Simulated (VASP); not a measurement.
Tl3Zn under changes of volume

One of the cells (28.600 Å³/atom); the others are scaled copies at fixed shape and fractional positions:

```
Tl Zn
1.0
    -2.39563    2.39563    4.98332
     2.39563   -2.39563    4.98332
     2.39563    2.39563   -4.98332
Tl Zn
3 1
Cartesian
  0.0000 0.0000 4.9833
  2.3956 0.0000 2.4917
  0.0000 2.3956 2.4917
  0.0000 0.0000 0.0000
```

The cell comes from a database or a generator and needn't be the stable form of this composition.

```yaml
Program: VASP 6.6.1
Functional: PBE
Potentials_or_basis: VASP PAW PBE potentials, release 64 (Tl_d, Zn)
Cutoff: 520 eV
k_mesh: 8 × 8 × 8
Occupations: fermi-dirac, width 0.05 eV
Spin: no spin polarisation
```

```csv
volume (Å³/atom),energy over the lowest point (meV/atom),pressure (GPa)
26.356,?,?
26.917,2.91,1.1
27.478,0.00,0.5
28.600,0.39,-0.6
29.160,3.20,-1.0
29.721,7.46,-1.4
```

Task: What does the run at 26.356 Å³/atom give?

Result: Energy over the lowest point 8.28 meV/atom; pressure 1.9 GPa.

Worked out: A Birch-Murnaghan fit of order 3 (a polynomial in V^(-2/3)) to the other rows has its minimum at 27.97 Å³/atom with B0 = V·E''(V) = 27 GPa and B' = 5.5 at fixed shape and positions, which overstates the stiffness. It gives 8.29 meV/atom at 26.356 Å³/atom, against the run's 8.28, and -dE/dV = 1.9 GPa, against 1.9.

Energies are extrapolated to zero smearing.

Run times: 6 timed runs behind this (PBE equation of state; inputs of 4 atoms) took 4.7 to 6.1 min of wall time each (median 5.4 min), on one MPI rank of Intel Xeon Platinum 8488C (Sapphire Rapids). Launch command: `mpirun -np 1 vasp_std > vasp.out`. The hosts were shared with other jobs, which can slow a run.
